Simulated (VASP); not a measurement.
# TePd (P6_3/mmc) in VASP: further runs, part 3 of 3

VASP 6.6.1. Earlier steps stand in the parts before.

## (5) Electric field gradients, r2SCAN

POSCAR

```
TePd
1.0
    4.1520982337      0.0000000000      0.0000000000
   -2.0760491169      3.5958225494      0.0000000000
    0.0000000000      0.0000000000      5.6719000000
Te Pd
2 2
Direct
    0.3333333333      0.6666666667      0.2500000000
    0.6666666667      0.3333333333      0.7500000000
    0.0000000000      0.0000000000      0.0000000000
    0.0000000000      0.0000000000      0.5000000000
```

INCAR.step1

```
ALGO = Normal
EDIFF = 1E-4
ENCUT = 520
GGA = PE
ISMEAR = -1
LASPH = True
LCHARG = False
LREAL = False
LWAVE = True
NBANDS = 24
NELM = 100
PREC = Accurate
SIGMA = 0.03
```

INCAR.step2

```
ALGO = Normal
EDIFF = 1E-8
ENCUT = 520
ISIF = 2
ISMEAR = -1
ISTART = 1
LASPH = True
LCHARG = False
LEFG = True
LMIXTAU = True
LREAL = False
LWAVE = False
METAGGA = R2SCAN
NBANDS = 24
NELM = 100
PREC = Accurate
SIGMA = 0.03
```

KPOINTS

```
k-points
0
Gamma
  11 11 7
```

Potentials or basis: VASP PAW PBE potentials, release 64 (Te, Pd).

Command:

```console
> cat potpaw_PBE.64/Te/POTCAR potpaw_PBE.64/Pd/POTCAR > POTCAR
> cp INCAR.step1 INCAR
> mpirun -np 1 vasp_std > vasp.out
> cp INCAR.step2 INCAR
> mpirun -np 1 vasp_std > vasp.out
```

OUTCAR:

```text
EDIFF = 1E-8
   ENCUT = 520
   ISIF = 2
   ISMEAR = -1
   ISTART = 1
   LASPH = True
   LREAL = False
   METAGGA = R2SCAN
   NELM = 100
   PREC = Accurate

 ion  position               nearest neighbor table
   1  0.333  0.667  0.250-   3 2.79   4 2.79   3 2.79   4 2.79   3 2.79   4 2.79
   2  0.667  0.333  0.750-   3 2.79   4 2.79   3 2.79   4 2.79   3 2.79   4 2.79
   3  0.000  0.000  0.000-   1 2.79   2 2.79   2 2.79   1 2.79   2 2.79   1 2.79   4 2.84   4 2.84

   4  0.000  0.000  0.500-   1 2.79   2 2.79   2 2.79   1 2.79   2 2.79   1 2.79   3 2.84   3 2.84

  LATTYP: Found a hexagonal cell.
 ALAT       =     4.1520982337
 C/A-ratio  =     1.3660322277

  Lattice vectors:

 A1 = (   4.1520982337,   0.0000000000,   0.0000000000)
 A2 = (  -2.0760491169,   3.5958225494,   0.0000000000)
 A3 = (   0.0000000000,   0.0000000000,   5.6719000000)

Analysis of symmetry for initial positions (statically):
=====================================================================
 Subroutine PRICEL returns:
 Original cell was already a primitive cell.

 Routine SETGRP: Setting up the symmetry group for a
 hexagonal supercell.

 Subroutine GETGRP returns: Found 24 space group operations
 (whereof 12 operations were pure point group operations)
 out of a pool of 24 trial point group operations.

The static configuration has the point symmetry D_3d.
 The point group associated with its full space group is D_6h.

Analysis of symmetry for dynamics (positions and initial velocities):
=====================================================================
 Subroutine PRICEL returns:
 Original cell was already a primitive cell.

 Routine SETGRP: Setting up the symmetry group for a
 hexagonal supercell.

 Subroutine GETGRP returns: Found 24 space group operations
 (whereof 12 operations were pure point group operations)
 out of a pool of 24 trial point group operations.

The dynamic configuration has the point symmetry D_3d.
 The point group associated with its full space group is D_6h.

 Subroutine INISYM returns: Found 24 space group operations
 (whereof 12 operations are pure point group operations),
 and found     1 'primitive' translations

----------------------------------------------------------------------------------------

                                     Primitive cell

  volume of cell :      84.6826

  direct lattice vectors                    reciprocal lattice vectors
     4.152098234  0.000000000  0.000000000     0.240842086  0.139050243  0.000000000
    -2.076049117  3.595822549  0.000000000     0.000000000  0.278100486  0.000000000
     0.000000000  0.000000000  5.671900000     0.000000000  0.000000000  0.176307763

  length of vectors
     4.152098234  4.152098234  5.671900000     0.278100486  0.278100486  0.176307763

  position of ions in fractional coordinates (direct lattice)
     0.333333333  0.666666667  0.250000000
     0.666666667  0.333333333  0.750000000
     0.000000000  0.000000000  0.000000000
     0.000000000  0.000000000  0.500000000

[... 93 lines left out ...]
   ISMEAR =    -1;   SIGMA  =   0.03  broadening in eV -4-tet -1-fermi 0-gaus
   EFERMI_NEDOS =   21; number of points for ismear=-14 and -15
   IALGO  =     38    algorithm
   IMIX   =      4    mixing-type and parameters
     AMIX     =   0.40;   BMIX     =  1.00
     AMIX_MAG =   1.60;   BMIX_MAG =  1.00
  volume/ion in A,a.u.               =      21.17       142.87
  Fermi-wavevector in a.u.,A,eV,Ry     =   1.183568  2.236620 19.059504  1.400834
  Thomas-Fermi vector in A             =   2.319800
   LORBIT       =      0    0 simple, 1 ext, 2 COOP (PROOUT), +10 PAW based schemes
   METAGGA = R2SCAN    functional components
   LHFCALC =     F    Hartree Fock is set to
   AEXX    =    0.0000 exact exchange contribution
   IVDW    =     0    specifies the selected vdW correction
   LEPSILON=     F    determine dielectric tensor
   LRPA    =     F    only Hartree local field effects (RPA)
 non-spin polarized calculation
  energy-cutoff  :      520.00
  volume of cell :       84.68
 maximum number of plane-waves:      2307
 NGX is ok and might be reduce to    32
   NGX = 15   NGY = 15   NGZ = 21

 number of electron      31.9999994 magnetization

 Free energy of the ion-electron system (eV)
  ---------------------------------------------------
  ext. energy  EPLUGINS =         0.00000000
  ---------------------------------------------------
  free energy    TOTEN  =       -98.14621530 eV

  energy without entropy =      -98.13872785  energy(sigma->0) =      -98.14247157

 E-fermi :   9.1931     XC(G=0): -11.7884

 val. band max:        9.1835175424   @ k =   0.1818   0.0000   0.4286
 cond. band min:       9.1963076929   @ k =   0.4545   0.0000   0.4286
 fundamental gap:      0.0127901505
 Fermi energy:         9.1930726394

 k-point     1 :       0.0000    0.0000    0.0000
  band No.  band energies     occupation
      1      -4.8923      2.00000
      2      -2.3827      2.00000
      3       2.3111      2.00000
      4       3.4089      2.00000
      5       3.4089      2.00000
      6       4.4829      2.00000
[... 637 lines left out ...]
     23      16.5049      0.00000
     24      16.9308      0.00000

 [... further k-points ...]

------------------------ aborting loop because EDIFF is reached ----------------------------------------

  FORCE on cell =-STRESS in cart. coord.  units (eV):
  Direction    XX          YY          ZZ          XY          YZ          ZX
  --------------------------------------------------------------------------------------
  -------------------------------------------------------------------------------------
  Total        1.5804362      1.5804362      1.6752931     -0.0000000     -0.0000000      0.0000000
  in kB       29.9015096     29.9015096     31.6961825     -0.0000000     -0.0000000      0.0000000
  external PRESSURE =      30.4997339 kB  Pullay stress =       0.0000000 kB

 VOLUME and BASIS-vectors are now :
 -----------------------------------------------------------------------------
  energy-cutoff  :      520.00
  volume of cell :       84.68
      direct lattice vectors                 reciprocal lattice vectors
     4.152098234  0.000000000  0.000000000     0.240842086  0.139050243  0.000000000
    -2.076049117  3.595822549  0.000000000     0.000000000  0.278100486  0.000000000
     0.000000000  0.000000000  5.671900000     0.000000000  0.000000000  0.176307763

 POSITION                                       TOTAL-FORCE (eV/Angst)
 -----------------------------------------------------------------------------------
     -0.00000      2.39722      1.41797         0.000000     -0.000000      0.000000
      2.07605      1.19861      4.25392        -0.000000      0.000000      0.000000
      0.00000      0.00000      0.00000        -0.000000      0.000000      0.000000
      0.00000      0.00000      2.83595        -0.000000      0.000000      0.000000
 -----------------------------------------------------------------------------------
    total drift:                               -0.000000      0.000000      0.000000

  FREE ENERGIE OF THE ION-ELECTRON SYSTEM (eV)
  ---------------------------------------------------
  free  energy   TOTEN  =       -98.1462152972 eV

  energy  without entropy=      -98.1387278475  energy(sigma->0) =      -98.14247157

 Electric field gradients (V/A^2)
---------------------------------------------------------------------
 ion       V_xx      V_yy      V_zz      V_xy      V_xz      V_yz
---------------------------------------------------------------------
   1     -12.300   -12.300    24.600    -0.000    -0.000     0.000
   2     -12.300   -12.300    24.600    -0.000     0.000    -0.000
   3      14.053    14.054   -28.107     0.001     0.000    -0.000
   4      14.053    14.054   -28.107     0.001    -0.000     0.000
---------------------------------------------------------------------

 Electric field gradients after diagonalization (V/A^2)
 (convention: |V_zz| > |V_xx| > |V_yy|)
----------------------------------------------------------------------
 ion       V_xx      V_yy      V_zz     asymmetry (V_yy - V_xx)/ V_zz
----------------------------------------------------------------------
   1     -12.300   -12.300    24.600       0.000
   2     -12.300   -12.300    24.600       0.000
   3      14.055    14.052   -28.107       0.000
   4      14.055    14.052   -28.107       0.000
----------------------------------------------------------------------

           NMR quadrupolar parameters

 Cq : quadrupolar parameter    Cq=e*Q*V_zz/h
 eta: asymmetry parameters     (V_yy - V_xx)/ V_zz
 Q  : nuclear electric quadrupole moment in mb (millibarn)
----------------------------------------------------------------------
 ion       Cq(MHz)       eta       Q (mb)
----------------------------------------------------------------------
   1       0.059       0.000       1.000
   2       0.059       0.000       1.000
   3      -0.068       0.000       1.000
   4      -0.068       0.000       1.000
----------------------------------------------------------------------
```

Run time: 4.3 min. Hardware: 1 thread of Intel Xeon 6975P-C (Granite Rapids), shared host; peak memory 0.29 GiB.

Results:

```yaml
Free_energy: -98.1462 eV
Pressure: 3.0 GPa
Band_gap_on_the_k_mesh: none (metal or under the smearing width)
```

Stress tensor (GPa, compression positive):
```
2.99 0.00 0.00
0.00 2.99 0.00
0.00 0.00 3.17
```

Levels at points of the mesh, in eV from the Fermi level:
```
           k point  band 14  band 15  band 16  band 17  band 18  band 19
(0.00, 0.00, 0.00)    -1.28    -0.42     0.36     1.76     1.76     2.66
```

Electric field gradients, principal values (V/Å²):
```csv
atom,Vxx,Vyy,Vzz
1 Te,-12.300,-12.300,24.600
2 Te,-12.300,-12.300,24.600
3 Pd,14.052,14.055,-28.107
4 Pd,14.052,14.055,-28.107
```

Caveat: the PAW data sets were made with another functional, which shifts forces and pressure a little.

## (6) The runs side by side

```tsv
task	level	k mesh for the DOS	occupations for the DOS	gap on the mesh (eV)	pressure (GPa)
density of states	PBE	17 × 17 × 11	tetrahedron	-	-
electric field gradients	PBE	-	-	none	4.4
electric field gradients	r2SCAN	-	-	none	3.0
```

Alike in all rows: potentials or basis VASP PAW PBE potentials, release 64 (Te, Pd); no spin polarisation; cell as given; k mesh 11 × 11 × 7; cutoff (eV) 520; smearing fermi-dirac 0.03 eV.

Caveats: tetrahedron occupations give inexact forces and stress in metals (some runs); the PAW data sets were made with another functional, which shifts forces and pressure a little (some runs).

Absolute energies hang on the potentials; compare differences alone.
